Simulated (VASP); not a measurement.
# TlI (Pm-3m) in VASP: single point with r2SCAN

Aim: the single point of TlI with r2SCAN.

Program: VASP 6.6.1. These are calculated values, not measurements. Logs are shortened: lines on timing, memory, paths and dates and some standing lists are left out, and cuts for length are marked.

### 1 The undisturbed crystal

Symmetry: Pm-3m, No. 221, cubic system. The conventional cell has a = 4.198 Å, b = 4.198 Å, c = 4.198 Å, α = 90.00°, β = 90.00°, γ = 90.00°. Tl (site symmetry m-3m) is surrounded by 8 I at 3.64 Å. Around I (site symmetry m-3m) lie 8 Tl at 3.64 Å.

### 2 Single point, r2SCAN

POSCAR

```
TlI
1.0
    4.1958943818      0.0000000000      0.0000000000
    0.0000000000      4.1958943818      0.0000000000
    0.0000000000      0.0000000000      4.1958943818
Tl I
1 1
Direct
    0.0000000000      0.0000000000      0.0000000000
    0.5000000000      0.5000000000      0.5000000000
```

INCAR.step1

```
SYSTEM = TlI
PREC     = Accurate       ! precision mode
ENCUT    = 520            ! plane-wave cutoff, eV
ISMEAR   = -5             ! smearing method
SIGMA    = 0.02           ! smearing width, eV
LREAL    = .False.        ! projectors in reciprocal space
LASPH    = .True.         ! aspherical terms in the spheres
NELM     = 100            ! most SCF steps
GGA      = PE             ! functional
ALGO     = Normal         ! electronic algorithm
EDIFF    = 1E-4           ! SCF threshold, eV
LWAVE    = .True.         ! write WAVECAR
LCHARG   = .False.        ! write CHGCAR
```

INCAR.step2

```
SYSTEM = TlI
PREC     = Accurate       ! precision mode
ENCUT    = 520            ! plane-wave cutoff, eV
EDIFF    = 1E-6           ! SCF threshold, eV
ISMEAR   = 0              ! smearing method
SIGMA    = 0.02           ! smearing width, eV
LREAL    = .False.        ! projectors in reciprocal space
LASPH    = .True.         ! aspherical terms in the spheres
NELM     = 100            ! most SCF steps
ALGO     = Normal         ! electronic algorithm
ISIF     = 2              ! what is computed and relaxed
LWAVE    = .False.        ! write WAVECAR
LCHARG   = .False.        ! write CHGCAR
METAGGA  = R2SCAN         ! meta-GGA
LMIXTAU  = .True.       
LORBIT   = 11             ! projections on sites
ISTART   = 1
```

KPOINTS

```
regular mesh
0
Gamma
  6 6 6
  0 0 0
```

Potentials or basis: VASP PAW PBE potentials, release 64 (Tl_d, I).

Command:

```sh
cat potpaw_PBE.64/Tl_d/POTCAR potpaw_PBE.64/I/POTCAR > POTCAR
cp INCAR.step1 INCAR
mpirun -np 1 vasp_std > vasp.out
cp INCAR.step2 INCAR
mpirun -np 1 vasp_std > vasp.out
```

OUTCAR:

```text
SYSTEM = TlI
   PREC = Accurate
   ENCUT = 520
   EDIFF = 1E-6
   ISMEAR = 0
   LREAL = .False.
   LASPH = .True.
   NELM = 100
   ISIF = 2
   METAGGA = R2SCAN
   LORBIT = 11
   ISTART = 1

 ion  position               nearest neighbor table
   1  0.000  0.000  0.000-   2 3.63   2 3.63   2 3.63   2 3.63   2 3.63   2 3.63   2 3.63   2 3.63

   2  0.500  0.500  0.500-   1 3.63   1 3.63   1 3.63   1 3.63   1 3.63   1 3.63   1 3.63   1 3.63

  LATTYP: Found a simple cubic cell.
 ALAT       =     4.1958943818

  Lattice vectors:

 A1 = (   4.1958943818,   0.0000000000,   0.0000000000)
 A2 = (   0.0000000000,   4.1958943818,   0.0000000000)
 A3 = (   0.0000000000,   0.0000000000,   4.1958943818)

Analysis of symmetry for initial positions (statically):
=====================================================================
 Subroutine PRICEL returns:
 Original cell was already a primitive cell.

 Routine SETGRP: Setting up the symmetry group for a
 simple cubic supercell.

 Subroutine GETGRP returns: Found 48 space group operations
 (whereof 48 operations were pure point group operations)
 out of a pool of 48 trial point group operations.

The static configuration has the point symmetry O_h .

Analysis of symmetry for dynamics (positions and initial velocities):
=====================================================================
 Subroutine PRICEL returns:
 Original cell was already a primitive cell.

 Routine SETGRP: Setting up the symmetry group for a
 simple cubic supercell.

 Subroutine GETGRP returns: Found 48 space group operations
 (whereof 48 operations were pure point group operations)
 out of a pool of 48 trial point group operations.

The dynamic configuration has the point symmetry O_h .

 Subroutine INISYM returns: Found 48 space group operations
 (whereof 48 operations are pure point group operations),
 and found     1 'primitive' translations

----------------------------------------------------------------------------------------

                                     Primitive cell

  volume of cell :      73.8709

  direct lattice vectors                    reciprocal lattice vectors
     4.195894382  0.000000000  0.000000000     0.238328211  0.000000000  0.000000000
     0.000000000  4.195894382  0.000000000     0.000000000  0.238328211  0.000000000
     0.000000000  0.000000000  4.195894382     0.000000000  0.000000000  0.238328211

  length of vectors
     4.195894382  4.195894382  4.195894382     0.238328211  0.238328211  0.238328211

  position of ions in fractional coordinates (direct lattice)
     0.000000000  0.000000000  0.000000000
     0.500000000  0.500000000  0.500000000

[... 93 lines left out ...]
  Fermi-wavevector in a.u.,A,eV,Ry     =   1.059076  2.001363 15.260853  1.121641
  Thomas-Fermi vector in A             =   2.194408
   LORBIT       =     11    0 simple, 1 ext, 2 COOP (PROOUT), +10 PAW based schemes
   METAGGA = R2SCAN    functional components
   LHFCALC =     F    Hartree Fock is set to
   AEXX    =    0.0000 exact exchange contribution
   IVDW    =     0    specifies the selected vdW correction
   LEPSILON=     F    determine dielectric tensor
   LRPA    =     F    only Hartree local field effects (RPA)
 non-spin polarized calculation
 Gauss-broadening in eV      SIGMA  =   0.02
  energy-cutoff  :      520.00
  volume of cell :       73.87
 maximum number of plane-waves:      2008
 NGX is ok and might be reduce to    32
   NGX = 15   NGY = 15   NGZ = 15

 number of electron      19.9999996 magnetization

 Free energy of the ion-electron system (eV)
  ---------------------------------------------------
  ext. energy  EPLUGINS =         0.00000000
  ---------------------------------------------------
  free energy    TOTEN  =       -79.19715357 eV

  energy without entropy =      -79.19715357  energy(sigma->0) =      -79.19715357

 E-fermi :   3.3011     XC(G=0):  -9.2204

 val. band max:        3.1548220056   @ k =   0.1667   0.1667   0.1667
 cond. band min:       5.1094742522   @ k =   0.5000   0.5000   0.5000
 fundamental gap:      1.9546522466
 Fermi energy:         3.3010830410

 k-point     1 :       0.0000    0.0000    0.0000
  band No.  band energies     occupation
      1      -8.9871      2.00000
      2      -7.5188      2.00000
      3      -7.5188      2.00000
      4      -7.4069      2.00000
      5      -7.4069      2.00000
      6      -7.4069      2.00000
      7      -1.2721      2.00000
      8       2.1298      2.00000
      9       2.1298      2.00000
     10       2.1298      2.00000
     11       9.4137      0.00000
     12       9.4137      0.00000
     13      10.1191      0.00000
     14      10.1191      0.00000
[... 309 lines left out ...]
      1      -8.1383      2.00000
      2      -7.4926      2.00000
      3      -7.4926      2.00000
      4      -7.4926      2.00000
      5      -7.3730      2.00000
      6      -7.3730      2.00000
      7      -0.2856      2.00000
      8       1.3087      2.00000
      9       1.3087      2.00000
     10       1.3087      2.00000
     11       5.1095      0.00000
     12       5.1095      0.00000
     13       5.1095      0.00000
     14      16.8941      0.00000

------------------------ aborting loop because EDIFF is reached ----------------------------------------

  FORCE on cell =-STRESS in cart. coord.  units (eV):
  Direction    XX          YY          ZZ          XY          YZ          ZX
  --------------------------------------------------------------------------------------
  -------------------------------------------------------------------------------------
  Total        0.3439883      0.3439883      0.3439883      0.0000000      0.0000000     -0.0000000
  in kB        7.4607185      7.4607185      7.4607185      0.0000000      0.0000000     -0.0000000
  external PRESSURE =       7.4607185 kB  Pullay stress =       0.0000000 kB

 VOLUME and BASIS-vectors are now :
 -----------------------------------------------------------------------------
  energy-cutoff  :      520.00
  volume of cell :       73.87
      direct lattice vectors                 reciprocal lattice vectors
     4.195894382  0.000000000  0.000000000     0.238328211  0.000000000  0.000000000
     0.000000000  4.195894382  0.000000000     0.000000000  0.238328211  0.000000000
     0.000000000  0.000000000  4.195894382     0.000000000  0.000000000  0.238328211

 POSITION                                       TOTAL-FORCE (eV/Angst)
 -----------------------------------------------------------------------------------
      0.00000      0.00000      0.00000         0.000000      0.000000      0.000000
      2.09795      2.09795      2.09795         0.000000      0.000000      0.000000
 -----------------------------------------------------------------------------------
    total drift:                                0.000000      0.000000     -0.000000

  FREE ENERGIE OF THE ION-ELECTRON SYSTEM (eV)
  ---------------------------------------------------
  free  energy   TOTEN  =       -79.1971535653 eV

  energy  without entropy=      -79.1971535653  energy(sigma->0) =      -79.19715357

 total charge

# of ion       s       p       d       tot
------------------------------------------
    1        1.311   0.134   9.653  11.098
    2        1.511   2.832   0.008   4.351
--------------------------------------------------
tot          2.822   2.967   9.661  15.450
```

OUTCAR.step1:

```text
SYSTEM = TlI
   PREC = Accurate
   ENCUT = 520
   ISMEAR = -5
   LREAL = .False.
   LASPH = .True.
[... 559 lines left out ...]
      0.00000      0.00000      0.00000         0.000000      0.000000      0.000000
      2.09795      2.09795      2.09795         0.000000      0.000000      0.000000
 -----------------------------------------------------------------------------------
    total drift:                                0.000000      0.000000     -0.000000

  FREE ENERGIE OF THE ION-ELECTRON SYSTEM (eV)
  ---------------------------------------------------
  free  energy   TOTEN  =        -4.9894211013 eV

  energy  without entropy=       -4.9894211013  energy(sigma->0) =       -4.98942110
```

OSZICAR.step1:

```text
N       E                     dE             d eps       ncg     rms          rms(c)
DAV:   1     0.888553684548E+02    0.88855E+02   -0.94742E+03   576   0.121E+03
DAV:   2    -0.218568379843E+01   -0.91041E+02   -0.89245E+02   686   0.230E+02
DAV:   3    -0.510731775107E+01   -0.29216E+01   -0.29192E+01   656   0.373E+01
DAV:   4    -0.514244758444E+01   -0.35130E-01   -0.35129E-01   766   0.432E+00
DAV:   5    -0.514274761746E+01   -0.30003E-03   -0.30003E-03   656   0.308E-01    0.254E+00
DAV:   6    -0.500721024618E+01    0.13554E+00   -0.21387E-01   592   0.257E+00    0.167E+00
DAV:   7    -0.498830695094E+01    0.18903E-01   -0.12137E-01   590   0.173E+00    0.840E-01
DAV:   8    -0.498961440783E+01   -0.13075E-02   -0.14397E-02   572   0.921E-01    0.161E-01
DAV:   9    -0.498934988009E+01    0.26453E-03   -0.12115E-03   608   0.273E-01    0.487E-02
DAV:  10    -0.498942110129E+01   -0.71221E-04   -0.18460E-04   546   0.774E-02
   1 F= -.49894211E+01 E0= -.49894211E+01  d E =0.000000E+00
```

Run time: 32 s. Hardware: 1 thread of Intel Xeon Platinum 8559C (Emerald Rapids), shared host; peak memory 0.19 GiB.

Results:

```yaml
Free_energy: -79.1972 eV
Pressure: 0.7 GPa
Band_gap_on_the_k_mesh: 1.95 eV, indirect (least direct gap 2.41 eV)
Valence_electrons_inside_the_program's_atomic_spheres: Tl 11.10; I 4.35
```

Caveat: the PAW data sets were made with another functional, which shifts forces and pressure a little; spin-orbit coupling is left out, which as a rule narrows the gap of such compounds by several tenths of an eV. A k mesh can miss the band edges.
